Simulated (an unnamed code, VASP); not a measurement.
**Mg2NiH4 (C2/c): VASP beside the unnamed code**

One calculation is typed for both programs; each brings its own data sets. How far apart do they land? Of the first pair: The structure shown is the start of the unnamed-code relaxation below; VASP solves that cell, so the two are compared at the walk's first step.

Method: plane waves, with VASP 6.6.1 beside it; PBEsol, in the unnamed code.

### 1. Set-up

The structure is monoclinic, space group C2/c (No. 15). Conventional cell: a = 14.224 Å, b = 6.343 Å, c = 6.420 Å, α = 90.00°, β = 113.33°, γ = 90.00°. Mg has 6 H at 2.06 to 2.21 Å nearest. Nearest to Mg lie 4 H at 2.15 to 2.16 Å. Nearest to Mg lie 6 H at 2.00 to 2.22 Å. Ni has 4 H at 1.53 to 1.55 Å nearest. Nearest to H lie 1 Ni at 1.55 Å and 3 Mg at 2.09 to 2.21 Å. Nearest to H lie 1 Ni at 1.54 Å and 2 Mg at 2.06 to 2.07 Å. Farther neighbours are not listed.

### 2. The unnamed code: relaxation, PBEsol

The unnamed code runs on its default PAW (the set named soft_2) files.

The two programs are compared at the cell with which this relaxation starts, whose forces are those of its first step.

input.yaml reads:

```yaml
crystal:
  lattice:
    - [7.1119271, -3.1715955, 0.0]
    - [7.1119271, 3.1715955, 0.0]
    - [-2.54272, 0.0, 5.8946579]
  atoms:
    - { symbol: Mg, position: [0.77605724, 0.7520194, 0.58044942] }
    - { symbol: Mg, position: [0.2479806, 0.22394276, 0.91955058] }
    - { symbol: Mg, position: [0.22394276, 0.2479806, 0.41955058] }
    - { symbol: Mg, position: [0.7520194, 0.77605724, 0.08044942] }
    - { symbol: Mg, position: [0.97694389, 0.02305611, 0.75] }
    - { symbol: Mg, position: [0.02305611, 0.97694389, 0.25] }
    - { symbol: Mg, position: [0.47442948, 0.52557052, 0.75] }
    - { symbol: Mg, position: [0.52557052, 0.47442948, 0.25] }
    - { symbol: Ni, position: [0.88968833, 0.3501016, 0.58192445] }
    - { symbol: Ni, position: [0.6498984, 0.11031167, 0.91807555] }
    - { symbol: Ni, position: [0.11031167, 0.6498984, 0.41807555] }
    - { symbol: Ni, position: [0.3501016, 0.88968833, 0.08192445] }
    - { symbol: H, position: [0.90059622, 0.5152957, 0.80320256] }
    - { symbol: H, position: [0.4847043, 0.09940378, 0.69679744] }
    - { symbol: H, position: [0.09940378, 0.4847043, 0.19679744] }
    - { symbol: H, position: [0.5152957, 0.90059622, 0.30320256] }
    - { symbol: H, position: [0.82320036, 0.45425282, 0.37777267] }
    - { symbol: H, position: [0.54574718, 0.17679964, 0.12222733] }
    - { symbol: H, position: [0.17679964, 0.54574718, 0.62222733] }
    - { symbol: H, position: [0.45425282, 0.82320036, 0.87777267] }
    - { symbol: H, position: [0.72021066, 0.30034348, 0.55250394] }
    - { symbol: H, position: [0.69965652, 0.27978934, 0.94749606] }
    - { symbol: H, position: [0.27978934, 0.69965652, 0.44749606] }
    - { symbol: H, position: [0.30034348, 0.72021066, 0.05250394] }
    - { symbol: H, position: [0.13505219, 0.11327732, 0.57756646] }
    - { symbol: H, position: [0.88672268, 0.86494781, 0.92243354] }
    - { symbol: H, position: [0.86494781, 0.88672268, 0.42243354] }
    - { symbol: H, position: [0.11327732, 0.13505219, 0.07756646] }
basis:
  ecutwfc: 420
  xc_grid: 2
hamiltonian:
  xc: pbesol
kpoints:
  mp_grid: { grid: [5, 5, 5] }
scf:
  occupations: { method: fermi_dirac, width: 0.01 }
  max_iter: 150
output:
  forces: true
  stress: true
relax:
  f_tol: 0.01
  max_steps: 60
  cell: {}
checkpoint:
  write: "../pbesol.run"
  compress: false
  write_wavefunctions: false
  write_every: 100000
```

Started as:

```console
dft run input.yaml --threads 4 --pin off --max-ram 6594MiB --backend cpu --events-out ev --progress --plain --runs-dir out
```

Numbers of over 12 decimals in the logs are rounded to 6 here.

Output:

```text
Engine: dft, aarch64-unknown-linux-gnu
Pseudopotentials: kind: paw
Pseudopotential: Mg, paw, valence charge 10, recommended cutoff 420 eV (normal), Mg.paw
Pseudopotential: Ni, paw, valence charge 18, recommended cutoff 420 eV (normal), Ni.paw
Pseudopotential: H, paw, valence charge 1, recommended cutoff 420 eV (normal), H.paw
Functional definition: PBEsol
  exchange = pbesol_x
  correlation = pbesol_c
Crystal: 28 atoms, lattice volume = 265.922 Å³
Basis set: ecut = 420 eV, 5193 PW (Γ), exchange–correlation on 108×108×90 points (8 copies of the dense FFT grid, shifted against one another)
Bands: 112, of which v1, the nominal top of the filled ones, is band 84 counted from 1 (83 counted from 0)
Symmetry: 4 space group operations
Space group: C2/c (ITA 15), of the structure as read, at distance tolerance 6.4e-5 Å
k-points: 39 of 125
Non-local potential: Mg, projectors of the file, l = 0: 3, l = 1: 2, l = 2: 1
Non-local potential: Ni, projectors of the file, l = 0: 3, l = 1: 2, l = 2: 3, l = 3: 1
Non-local potential: H, projectors of the file, l = 0: 2, l = 1: 1
PAW form: soft (Blöchl's): semilocal exchange-correlation on the pseudo side does not see the compensation charge
PAW frozen core: Mg, regenerated for the run's functional, and the local potential with it (the file was generated under x = pbe(κ = 0.804, μ = 0.219515), c = pbe(β = 0.066725))
PAW frozen core: Ni, regenerated for the run's functional, and the local potential with it (the file was generated under x = pbe(κ = 0.804, μ = 0.219515), c = pbe(β = 0.066725))
PAW one-centre angular grid: Mg, 110 points (default); XC on 64 Gauss nodes
PAW one-centre angular grid: Ni, 590 points (default); XC on 64 Gauss nodes
PAW one-centre angular grid: H, 110 points (default); XC on 64 Gauss nodes
Initial density: superposition of atomic densities (neutral atoms: chi_scale 0, normalization atom), corrected by the library's trained network
Initial wavefunctions: pseudopotential atomic-orbital guess
Functional: x = pbesol(κ = 0.804, μ = 0.123457), c = pbesol(β = 0.046)
SCF iter   1: F=—  HF=-38774.631473 eV  |F-HF|=—  |Δ(HF+E_count)|=         —  Δρ=7.71e-3  dr2=1.01e-1  ethr=1.77e-3  ⟨swp⟩=6.0  Hψ=16886  notcnv=0  defer=284
preconditioner: auto → Resta (q_TF=auto, 2.527 Å⁻¹)  ε∞=5.8  [insulator: Δε(μ)=1.548 eV  Ē_g=8.850 eV  σ=0.010 eV  W_gap=1.00  n_scr=68 (ndim 8)  ℏωp=19.3 eV  f_vac=0.021  D(μ)=0.00/eV (n_scr^D=0)  ε∞_Penn≈5.8]
SCF iter   2: F=—  HF=-38774.612760 eV  |F-HF|=—  |Δ(HF+E_count)|=   1.87e-2  Δρ=6.80e-3  dr2=1.11e-1  ethr=5.99e-5  ⟨swp⟩=2.0  Hψ=6233  notcnv=0  defer=853
SCF iter   3: F=—  HF=-38774.611852 eV  |F-HF|=—  |Δ(HF+E_count)|=   9.08e-4  Δρ=8.75e-3  dr2=1.30e-1  ethr=5.99e-5  ⟨swp⟩=2.9  Hψ=5185  notcnv=0  defer=853
SCF iter   4: F=—  HF=-38774.597076 eV  |F-HF|=—  |Δ(HF+E_count)|=   1.48e-2  Δρ=1.68e-3  dr2=6.93e-3  ethr=5.99e-5  ⟨swp⟩=2.0  Hψ=4538  notcnv=0  defer=853
SCF iter   5: F=—  HF=-38774.595633 eV  |F-HF|=—  |Δ(HF+E_count)|=   1.44e-3  Δρ=2.82e-4  dr2=2.45e-4  ethr=4.13e-6  ⟨swp⟩=2.0  Hψ=5158  notcnv=0  defer=853
SCF iter   6: F=—  HF=-38774.595666 eV  |F-HF|=—  |Δ(HF+E_count)|=   3.32e-5  Δρ=2.16e-4  dr2=1.00e-4  ethr=1.46e-7  ⟨swp⟩=2.0  Hψ=4912  notcnv=0  defer=853
SCF iter   7: F=—  HF=-38774.595668 eV  |F-HF|=—  |Δ(HF+E_count)|=   2.06e-6  Δρ=1.22e-4  dr2=2.94e-5  ethr=5.97e-8  ⟨swp⟩=1.0  Hψ=3515  notcnv=0  defer=853
SCF iter   8: F=—  HF=-38774.595562 eV  |F-HF|=—  |Δ(HF+E_count)|=   1.06e-4  Δρ=1.29e-5  dr2=3.70e-7  ethr=1.75e-8  ⟨swp⟩=2.0  Hψ=4375  notcnv=0  defer=853
SCF iter   9: F=-38774.595562 eV  HF=-38774.595562 eV  |F-HF|=8.95e-10  |Δ(HF+E_count)|=   1.12e-7  Δρ=2.38e-6  dr2=1.35e-8  ethr=5.95e-11  ⟨swp⟩=4.0  Hψ=13660  notcnv=0
SCF 1 converged in 9 iterations: F = -38774.595562 eV  dr2 = 1.35e-8
  greatest PAW one-centre occupation: 1.001 electrons in one spin orbital (limit 2), on the Ni atom at site 11 (counted from 0), in its partial waves of l = 1
relax step   1: F+E_penalty+E_count = -38774.59556167 eV  Δ(F+E_penalty+E_count) = +0.000e0 eV  max|allowed force component| = 1.327e-1 eV/Å  Δτ_max = 0.0000 Å  P = +0.302 GPa  Ω = 265.922 Å³  (9 SCF iters, dr2 threshold 1.00e-7 eV, accepted)
[...]
relax step   5: F+E_penalty+E_count = -38774.62611020 eV  Δ(F+E_penalty+E_count) = -9.502e-4 eV  max|allowed force component| = 3.630e-3 eV/Å  Δτ_max = 0.0100 Å  P = -0.008 GPa  Ω = 263.893 Å³  energy of the carried Pulay correction = +1.577e-3 eV  (7 SCF iters, dr2 threshold 5.56e-8 eV, accepted)
[...]
relax step   6: F+E_penalty+E_count = -38774.62465632 eV  Δ(F+E_penalty+E_count) = +1.454e-3 eV  max|allowed force component| = 3.620e-3 eV/Å  Δτ_max = 0.0000 Å  P = -0.012 GPa  Ω = 263.893 Å³  stress off target by 2.08e-2 GPa  SCF on the basis re-selected at this cell (its energy is not comparable with the rows above)  (6 SCF iters)
basis re-selected at this cell: Δ(F+E_penalty+E_count) = +1.454e-3 eV, ΔP = -0.004 GPa vs the last step (what re-selecting the basis moved, of the pressure what is left beyond the Pulay correction that the steps carried, after the strain that the cell walked since its last selection, with what the two solves' SCF thresholds leave and, on support functions, any second-order correction that the steps lacked; it is no m [...]
SCF converged after 6 iterations
Free energy (F): -38774.624656 eV
Harris-Foulkes:  -38774.624656 eV  (|F-HF|=1.16e-10)
Internal energy: -38774.624656 eV  (E = F + TS)
E sigma→0 (E₀):  -38774.624656 eV
Fermi energy:    7.485402 eV
--- Per-component energies (eV) ---
  E_band       = -4654.606890
  E_kinetic    = 1972.774066
  E_local      = -33393.413478  (includes V_loc(G=0)·N_el)
  E_nonlocal   = 3322.913042
  E_hartree    = 13342.922764
  E_xc         = -719.677850
  E_vxc        = -933.870193  (∫ρ·V_xc dr)
  E_paw        = -8631.637706  (= ΣΔE_a)
  E_vpaw       = -2308.840195  (= ΣTr[D̂ρ^β])
  E_aug_tail   = -0.017461  (compensation charges beyond the density's cutoff)
  E_ewald      = -14669.748087
  E_core_change = 1.260054  (= ΣΔE_core)
  E_smearing   = -0.000000  (= −TS)
  E_closure    = 0.000000  (closes the sum)
  Σ components = -38774.624656   (vs F -38774.624656, Δ=0.00e0)
--- Forces (eV/Å), atoms counted from 1 ---
  atom   1  Mg     0.00143646    -0.00044742    -0.00089022
  atom   2  Mg    -0.00143646    -0.00044742     0.00089022
  atom   3  Mg    -0.00143646     0.00044742     0.00089022
  atom   4  Mg     0.00143646     0.00044742    -0.00089022
  atom   5  Mg    -0.00000000     0.00362028    -0.00000000
  atom   6  Mg     0.00000000    -0.00362028     0.00000000
  atom   7  Mg     0.00000000     0.00076394     0.00000000
  atom   8  Mg    -0.00000000    -0.00076394    -0.00000000
  atom   9  Ni     0.00179239     0.00097967     0.00214955
  atom  10  Ni    -0.00179239     0.00097967    -0.00214955
  atom  11  Ni    -0.00179239    -0.00097967    -0.00214955
  atom  12  Ni     0.00179239    -0.00097967     0.00214955
  atom  13  H     -0.00050198     0.00019914     0.00084596
  atom  14  H      0.00050198     0.00019914    -0.00084596
  atom  15  H      0.00050198    -0.00019914    -0.00084596
  atom  16  H     -0.00050198    -0.00019914     0.00084596
  atom  17  H      0.00210501    -0.00023597    -0.00079571
  atom  18  H     -0.00210501    -0.00023597     0.00079571
  atom  19  H     -0.00210501     0.00023597     0.00079571
  atom  20  H      0.00210501     0.00023597    -0.00079571
  atom  21  H      0.00069697     0.00035847    -0.00313334
  atom  22  H     -0.00069697     0.00035847     0.00313334
  atom  23  H     -0.00069697    -0.00035847     0.00313334
  atom  24  H      0.00069697    -0.00035847    -0.00313334
  atom  25  H      0.00220963     0.00117348     0.00042515
  atom  26  H     -0.00220963     0.00117348    -0.00042515
  atom  27  H     -0.00220963    -0.00117348    -0.00042515
  atom  28  H      0.00220963    -0.00117348     0.00042515
  max |Σ_I F_I| component: 8.67e-19 eV/Å
--- Stress (GPa, compression-positive) ---
       -0.014610      -0.000000      -0.010564
       -0.000000      -0.019167       0.000000
       -0.010564       0.000000      -0.002958
  P = ⅓ Tr σ = -0.0122 GPa (-0.122 kbar)
--- Relaxed structure (5 steps of the walk, 5 accepted, 1 SCFs on fresh bases) ---
  F+E_penalty+E_count = -38774.62465632 eV   max|allowed force component| = 3.620e-3 eV/Å   (the final SCF, on the basis selected at the relaxed cell)
  cell:  # Å, volume = 263.8928 Å³
    - [7.053931, -3.170706, 0.012634]
    - [7.053931, 3.170706, 0.012634]
    - [-2.511513, 0, 5.894936]
  atoms:
    - { symbol: Mg, position: [0.775726, 0.750113, 0.580517] }
    - { symbol: Mg, position: [0.249887, 0.224274, 0.919483] }
    - { symbol: Mg, position: [0.224274, 0.249887, 0.419483] }
    - { symbol: Mg, position: [0.750113, 0.775726, 0.080517] }
    - { symbol: Mg, position: [0.984166, 0.015834, 0.75] }
    - { symbol: Mg, position: [0.015834, 0.984166, 0.250000] }
    - { symbol: Mg, position: [0.482652, 0.517348, 0.75] }
    - { symbol: Mg, position: [0.517348, 0.482652, 0.250000] }
    - { symbol: Ni, position: [0.888344, 0.349623, 0.581953] }
    - { symbol: Ni, position: [0.650377, 0.111656, 0.918047] }
    - { symbol: Ni, position: [0.111656, 0.650377, 0.418047] }
    - { symbol: Ni, position: [0.349623, 0.888344, 0.081953] }
    - { symbol: H, position: [0.899381, 0.514669, 0.803887] }
    - { symbol: H, position: [0.485331, 0.100619, 0.696113] }
    - { symbol: H, position: [0.100619, 0.485331, 0.196113] }
    - { symbol: H, position: [0.514669, 0.899381, 0.303887] }
    - { symbol: H, position: [0.828278, 0.447531, 0.373083] }
    - { symbol: H, position: [0.552469, 0.171722, 0.126917] }
    - { symbol: H, position: [0.171722, 0.552469, 0.626917] }
    - { symbol: H, position: [0.447531, 0.828278, 0.873083] }
    - { symbol: H, position: [0.723362, 0.288816, 0.541579] }
    - { symbol: H, position: [0.711184, 0.276638, 0.958421] }
    - { symbol: H, position: [0.276638, 0.711184, 0.458421] }
    - { symbol: H, position: [0.288816, 0.723362, 0.041579] }
    - { symbol: H, position: [0.136909, 0.111992, 0.579410] }
    - { symbol: H, position: [0.888008, 0.863091, 0.920590] }
    - { symbol: H, position: [0.863091, 0.888008, 0.420590] }
    - { symbol: H, position: [0.111992, 0.136909, 0.079410] }
```

It took 81 s on 4 threads of Arm Neoverse V2, shared host; peak memory 1.4 GiB.

[end of part 1 of 3]

[Lines on the potential files, build, host, timing and source positions are cut from VASP's logs without a mark.]

[Logs are printed without paths, hosts, clocks, repeated set-up lines and the standing remarks that a program may print on its own settings, such as how far it seeks lower states.]

[Hosts, paths, dates, database ids (printed as entryN), source tags and the programs' standing remarks are cut or masked in the printed files.]

[VASP runs that did not converge can be left out without a line of their own.]
